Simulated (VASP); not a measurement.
# Cd2P3Cl (Cd2P3Cl (C2/c)) (C2/c) in VASP: single point with r2SCAN

Aim: the single point of Cd2P3Cl (Cd2P3Cl (C2/c)) with r2SCAN.

All numbers are computed with VASP 6.6.1; they aren't measurements. Logs are shortened: lines on timing, memory, paths and dates and some standing lists are left out, and cuts for length are marked.

**1. The cell of the first run**

Symmetry: C2/c, No. 15, monoclinic system. The conventional cell has a = 8.028 Å, b = 9.050 Å, c = 7.600 Å, α = 90.00°, β = 100.59°, γ = 90.00°. Within 3.3 Å of Cd (site symmetry 1) lie 3 P at 2.54 to 2.65 Å and 1 Cl at 2.72 Å. Within 2.9 Å of P (site symmetry 1) lie 2 P at 2.19 to 2.20 Å and 2 Cd at 2.57 to 2.65 Å. P (site symmetry 2) has 2 P at 2.20 Å and 2 Cd at 2.54 Å within 2.9 Å. Within 3.6 Å of Cl (site symmetry 2) lie 4 Cd at 2.72 to 3.36 Å.

**2. Single point, r2SCAN**

Contents of POSCAR:

```
Cd2P3Cl
1.0
    4.0139880867     -4.5252426976     -0.0016673242
    4.0139880867      4.5252426976     -0.0016673242
   -1.3941614527      0.0000000000      7.4711722294
Cd P Cl
4 6 2
Direct
    0.5919724624      0.8947613167      0.2867649231
    0.1052386833      0.4080275376      0.2132350769
    0.4080275376      0.1052386833      0.7132350769
    0.8947613167      0.5919724624      0.7867649231
    0.4303037892      0.3378212681      0.0346220123
    0.6621787319      0.5696962108      0.4653779877
    0.5696962108      0.6621787319      0.9653779877
    0.3378212681      0.4303037892      0.5346220123
    0.6961825486      0.3038174514      0.2500000000
    0.3038174514      0.6961825486      0.7500000000
    0.1363654169      0.8636345831      0.2500000000
    0.8636345831      0.1363654169      0.7500000000
```

Contents of INCAR.step1:

```
SYSTEM = Cd2P3Cl
PREC = Accurate
ENCUT = 520
ISMEAR = -1
SIGMA = 0.01
LREAL = .False.
LASPH = .True.
NELM = 80
NBANDS = 58
GGA = PE
ALGO = Normal
EDIFF = 1E-4
LWAVE = .True.
LCHARG = .False.
```

Contents of INCAR.step2:

```
SYSTEM = Cd2P3Cl
PREC = Accurate
ENCUT = 520
EDIFF = 1E-7
ISMEAR = -1
SIGMA = 0.01
LREAL = .False.
LASPH = .True.
NELM = 80
ALGO = Normal
ISIF = 2
LWAVE = .False.
LCHARG = .False.
METAGGA = R2SCAN
LMIXTAU = .True.
NBANDS = 58
ISTART = 1
```

Contents of KPOINTS:

```
Automatic mesh
0
Gamma
  5 5 4
  0 0 0
```

Potentials or basis: VASP PAW PBE potentials, release 64 (Cd, P, Cl).

Launch:

```
$ cat potpaw_PBE.64/Cd/POTCAR potpaw_PBE.64/P/POTCAR potpaw_PBE.64/Cl/POTCAR > POTCAR
$ cp INCAR.step1 INCAR
$ mpirun -np 1 vasp_std > vasp.out
$ cp INCAR.step2 INCAR
$ mpirun -np 1 vasp_std > vasp.out
```

OUTCAR:

```text
SYSTEM = Cd2P3Cl
   PREC = Accurate
   ENCUT = 520
   EDIFF = 1E-7
   ISMEAR = -1
   LREAL = .False.
   LASPH = .True.
   NELM = 80
   ISIF = 2
   METAGGA = R2SCAN
   ISTART = 1

 ion  position               nearest neighbor table
   1  0.592  0.895  0.287-   9 2.54   6 2.57   7 2.65  11 2.72   3 3.68
   2  0.105  0.408  0.213-   9 2.54   5 2.57   8 2.65  11 2.72   4 3.68
   3  0.408  0.105  0.713-  10 2.54   8 2.57   5 2.65  12 2.72   1 3.68
   4  0.895  0.592  0.787-  10 2.54   7 2.57   6 2.65  12 2.72   2 3.68
   5  0.430  0.338  0.035-   7 2.19   9 2.20   2 2.57   3 2.65
   6  0.662  0.570  0.465-   8 2.19   9 2.20   1 2.57   4 2.65
   7  0.570  0.662  0.965-   5 2.19  10 2.20   4 2.57   1 2.65
   8  0.338  0.430  0.535-   6 2.19  10 2.20   3 2.57   2 2.65
   9  0.696  0.304  0.250-   5 2.20   6 2.20   1 2.54   2 2.54
  10  0.304  0.696  0.750-   7 2.20   8 2.20   3 2.54   4 2.54
  11  0.136  0.864  0.250-   1 2.72   2 2.72
  12  0.864  0.136  0.750-   3 2.72   4 2.72

  LATTYP: Found a base centered monoclinic cell.
 ALAT       =     8.0279768660
 B/A-ratio  =     1.1273681460
 C/A-ratio  =     0.9467065396
 COS(beta)  =    -0.1838472748

  Lattice vectors:

 A1 = (   4.0139880867,  -4.5252426976,  -0.0016673242)
 A2 = (   4.0139880867,   4.5252426976,  -0.0016673242)
 A3 = (  -1.3941614527,   0.0000000000,   7.4711722294)

Analysis of symmetry for initial positions (statically):
=====================================================================
 Subroutine PRICEL returns:
 Original cell was already a primitive cell.

 Routine SETGRP: Setting up the symmetry group for a
 base centered monoclinic supercell.

 Subroutine GETGRP returns: Found  4 space group operations
 (whereof  2 operations were pure point group operations)
 out of a pool of  4 trial point group operations.

The static configuration has the point symmetry S_2 .
 The point group associated with its full space group is C_2h.

Analysis of symmetry for dynamics (positions and initial velocities):
=====================================================================
 Subroutine PRICEL returns:
 Original cell was already a primitive cell.

 Routine SETGRP: Setting up the symmetry group for a
 base centered monoclinic supercell.

 Subroutine GETGRP returns: Found  4 space group operations
 (whereof  2 operations were pure point group operations)
 out of a pool of  4 trial point group operations.

The dynamic configuration has the point symmetry S_2 .
 The point group associated with its full space group is C_2h.

 Subroutine INISYM returns: Found  4 space group operations
 (whereof  2 operations are pure point group operations),
 and found     1 'primitive' translations

----------------------------------------------------------------------------------------

                                     Primitive cell

  volume of cell :     271.3957

  direct lattice vectors                    reciprocal lattice vectors
     4.013988087 -4.525242698 -0.001667324     0.124574052 -0.110491311  0.023246197
     4.013988087  4.525242698 -0.001667324     0.124574052  0.110491311  0.023246197
    -1.394161453  0.000000000  7.471172229     0.000055602  0.000000000  0.133858180

  length of vectors
     6.048960622  6.048960622  7.600138199     0.168129146  0.168129146  0.133858192

  position of ions in fractional coordinates (direct lattice)
     0.591972462  0.894761317  0.286764923
     0.105238683  0.408027538  0.213235077
     0.408027538  0.105238683  0.713235077
     0.894761317  0.591972462  0.786764923
     0.430303789  0.337821268  0.034622012
     0.662178732  0.569696211  0.465377988
     0.569696211  0.662178732  0.965377988
     0.337821268  0.430303789  0.534622012
     0.696182549  0.303817451  0.250000000
     0.303817451  0.696182549  0.750000000
     0.136365417  0.863634583  0.250000000
     0.863634583  0.136365417  0.750000000

  ion indices of the primitive-cell ions
   primitive index   ion index
                 1           1
                 2           2
                 3           3
                 4           4
                 5           5
                 6           6
                 7           7
                 8           8
                 9           9
                10          10
                11          11
                12          12

----------------------------------------------------------------------------------------

 KPOINTS: Automatic mesh

Automatic generation of k-mesh.
 Grid dimensions read from file:
 generate k-points for:    5    5    4

 Generating k-lattice:

  Cartesian coordinates                     Fractional coordinates (reciprocal lattice)
     0.024914810 -0.022098262  0.004649239     0.200000000 -0.000000000  0.000000000
     0.024914810  0.022098262  0.004649239    -0.000000000  0.200000000  0.000000000
     0.000013900  0.000000000  0.033464545    -0.000000000 -0.000000000  0.250000000

  Length of vectors
     0.033625829  0.033625829  0.033464548

  Shift w.r.t. Gamma in fractional coordinates (k-lattice)
     0.000000000  0.000000000  0.000000000

 Subroutine IBZKPT returns following result:
 ===========================================

 Found     33 irreducible k-points:

 Following reciprocal coordinates:
            Coordinates               Weight
  0.000000  0.000000  0.000000      1.000000
  0.200000 -0.000000  0.000000      4.000000
  0.400000 -0.000000  0.000000      4.000000
  0.200000  0.200000  0.000000      2.000000
  0.400000  0.200000 -0.000000      4.000000
 -0.400000  0.200000 -0.000000      4.000000
[... 16 lines left out ...]
 -0.200000 -0.400000  0.250000      4.000000
 -0.200000 -0.200000  0.250000      2.000000
 [... further k-points ...]
   k-points           NKPTS =     33   k-points in BZ     NKDIM =     33   number of bands    NBANDS=     58
   number of dos      NEDOS =    301   number of ions     NIONS =     12
   total plane-waves  NPLWV = 138240
   dimension x,y,z NGX =    48 NGY =   48 NGZ =   60
   dimension x,y,z NGXF=    96 NGYF=   96 NGZF=  120
   ions per type =               4   6   2
   NGX,Y,Z   is equivalent  to a cutoff of  13.19, 13.19, 13.12 a.u.
   NGXF,Y,Z  is equivalent  to a cutoff of  26.38, 26.38, 26.25 a.u.
 SYSTEM =  Cd2P3Cl
   PREC   = accura    normal or accurate (medium, high low for compatibility)
   ISTART =      1    job   : 0-new  1-cont  2-samecut
   ICHARG =      0    charge: 1-file 2-atom 10-const
   ISPIN  =      1    spin polarized calculation?
   LNONCOLLINEAR =      F non collinear calculations
   LSORBIT =      F    spin-orbit coupling
   LASPH  =      T    aspherical Exc in radial PAW
   ENCUT  =  520.0 eV  38.22 Ry    6.18 a.u.  11.25 11.25 14.13*2*pi/ulx,y,z
   NELM   =     80;   NELMIN=  2; NELMDL=  0     # of ELM steps
   EDIFF  = 0.1E-06   stopping-criterion for ELM
   LREAL  =      F    real-space projection
   EDIFFG = 0.1E-05   stopping-criterion for IOM
   NSW    =      0    number of steps for IOM
   IBRION =     -1    ionic relax: 0-MD 1-quasi-New 2-CG
   NFREE  =      0    steps in history (QN), initial steepest desc. (CG)
   ISIF   =      2    stress and relaxation
   ISYM   =      2    0-nonsym 1-usesym 2-fastsym
   POTIM  = 0.5000    time-step for ionic-motion
   TEBEG  =    0.0;   TEEND  =   0.0 temperature during run
   PSTRESS=    0.0 pullay stress
   NELECT =      92.0000    total number of electrons
   NUPDOWN=      -1.0000    fix difference up-down
   EMIN   =  10.00;   EMAX   =-10.00  energy-range for DOS
   EFERMI =   0.00;   METHOD = LEGACY
   ISMEAR =    -1;   SIGMA  =   0.01  broadening in eV -4-tet -1-fermi 0-gaus
   EFERMI_NEDOS =   21; number of points for ismear=-14 and -15
   IALGO  =     38    algorithm
   IMIX   =      4    mixing-type and parameters
     AMIX     =   0.40;   BMIX     =  1.00
     AMIX_MAG =   1.60;   BMIX_MAG =  1.00
  volume/ion in A,a.u.               =      22.62       152.62
  Fermi-wavevector in a.u.,A,eV,Ry     =   1.141484  2.157092 17.728192  1.302985
  Thomas-Fermi vector in A             =   2.278184
   LORBIT       =      0    0 simple, 1 ext, 2 COOP (PROOUT), +10 PAW based schemes
   METAGGA = R2SCAN    functional components
   LHFCALC =     F    Hartree Fock is set to
   AEXX    =    0.0000 exact exchange contribution
   IVDW    =     0    specifies the selected vdW correction
   LEPSILON=     F    determine dielectric tensor
   LRPA    =     F    only Hartree local field effects (RPA)
 non-spin polarized calculation
  energy-cutoff  :      520.00
  volume of cell :      271.40
 maximum number of plane-waves:      7338
 NGX is ok and might be reduce to    48
   NGX = 23   NGY = 23   NGZ = 29

 number of electron      92.0000003 magnetization

 Free energy of the ion-electron system (eV)
  ---------------------------------------------------
  ext. energy  EPLUGINS =         0.00000000
  ---------------------------------------------------
  free energy    TOTEN  =      -152.17336531 eV

  energy without entropy =     -152.17336531  energy(sigma->0) =     -152.17336531

 E-fermi :   3.1363     XC(G=0):  -9.9717

 val. band max:        2.8998517671   @ k =  -0.4000  -0.4000   0.2500
 cond. band min:       4.5041082141   @ k =  -0.2000   0.2000   0.0000
 fundamental gap:      1.6042564470
 Fermi energy:         3.1362513118

 k-point     1 :       0.0000    0.0000    0.0000
  band No.  band energies     occupation
      1     -12.5961      2.00000
      2     -12.5195      2.00000
      3     -11.3166      2.00000
      4      -9.8468      2.00000
      5      -9.5869      2.00000
      6      -6.7474      2.00000
[... 50 lines left out ...]
     57       8.2270      0.00000
     58       9.0512      0.00000

 k-point     2 :       0.2000   -0.0000    0.0000
  band No.  band energies     occupation
      1     -12.5783      2.00000
      2     -12.5156      2.00000
      3     -11.2979      2.00000
      4      -9.8273      2.00000
      5      -9.5864      2.00000
      6      -6.8921      2.00000
[... 1337 lines left out ...]
      2     -12.5137      2.00000
      3     -11.1740      2.00000
      4     -10.3632      2.00000
      5      -8.8884      2.00000
      6      -7.6156      2.00000
[... 50 lines left out ...]
     57       8.1184      0.00000
     58       8.5805      0.00000

 [... further k-points ...]
[... 5 lines left out ...]
  --------------------------------------------------------------------------------------
  -------------------------------------------------------------------------------------
  Total       -0.0662568      0.0086595     -0.1901675      0.0000000      0.0000000     -0.0997577
  in kB       -0.3911454      0.0511209     -1.1226488      0.0000000      0.0000000     -0.5889166
  external PRESSURE =      -0.4875578 kB  Pullay stress =       0.0000000 kB

 VOLUME and BASIS-vectors are now :
 -----------------------------------------------------------------------------
  energy-cutoff  :      520.00
  volume of cell :      271.40
      direct lattice vectors                 reciprocal lattice vectors
     4.013988087 -4.525242698 -0.001667324     0.124574052 -0.110491311  0.023246197
     4.013988087  4.525242698 -0.001667324     0.124574052  0.110491311  0.023246197
    -1.394161453  0.000000000  7.471172229     0.000055602  0.000000000  0.133858180

 POSITION                                       TOTAL-FORCE (eV/Angst)
 -----------------------------------------------------------------------------------
      5.56794      1.37019      2.13999         0.003892     -0.001722      0.005863
      1.76296      1.37019      1.59226        -0.003892     -0.001722     -0.005863
      1.06588     -1.37019      5.32785        -0.003892      0.001722     -0.005863
      4.87085     -1.37019      5.87558         0.003892      0.001722      0.005863
      3.03498     -0.41851      0.25739         0.106768     -0.019312      0.040415
      4.29592     -0.41851      3.47487        -0.106768     -0.019312     -0.040415
      3.59884      0.41851      7.21045        -0.106768      0.019312     -0.040415
      2.33790      0.41851      3.99297         0.106768      0.019312      0.040415
      3.66545     -1.77555      1.86613         0.000000      0.101817      0.000000
      2.96837      1.77555      5.60171         0.000000     -0.101817      0.000000
      3.66545      3.29107      1.86613         0.000000      0.019259      0.000000
      2.96837     -3.29107      5.60171         0.000000     -0.019259      0.000000
 -----------------------------------------------------------------------------------
    total drift:                                0.000000     -0.000000      0.000000

  FREE ENERGIE OF THE ION-ELECTRON SYSTEM (eV)
  ---------------------------------------------------
  free  energy   TOTEN  =      -152.1733653128 eV

  energy  without entropy=     -152.1733653128  energy(sigma->0) =     -152.17336531
```

Wall time 41 min (1 thread of AMD EPYC 9R45 (Zen 5), shared host); peak memory 0.59 GiB.

Results:

```
Free energy            : -152.1734 eV
Pressure               : 0.0 GPa
Largest force          : 0.116 eV/Å
Band gap on the k mesh : 1.60 eV, indirect (least direct gap 1.93 eV)
```

Forces in eV/Å, atoms in the order of the input:
```
Cd   0.004 -0.002  0.006
Cd  -0.004 -0.002 -0.006
Cd  -0.004  0.002 -0.006
Cd   0.004  0.002  0.006
P    0.107 -0.019  0.040
P   -0.107 -0.019 -0.040
P   -0.107  0.019 -0.040
P    0.107  0.019  0.040
P    0.000  0.102  0.000
P    0.000 -0.102  0.000
Cl   0.000  0.019  0.000
Cl   0.000 -0.019  0.000
```

Caveat: the PAW data sets were made with another functional, which shifts forces and pressure a little.
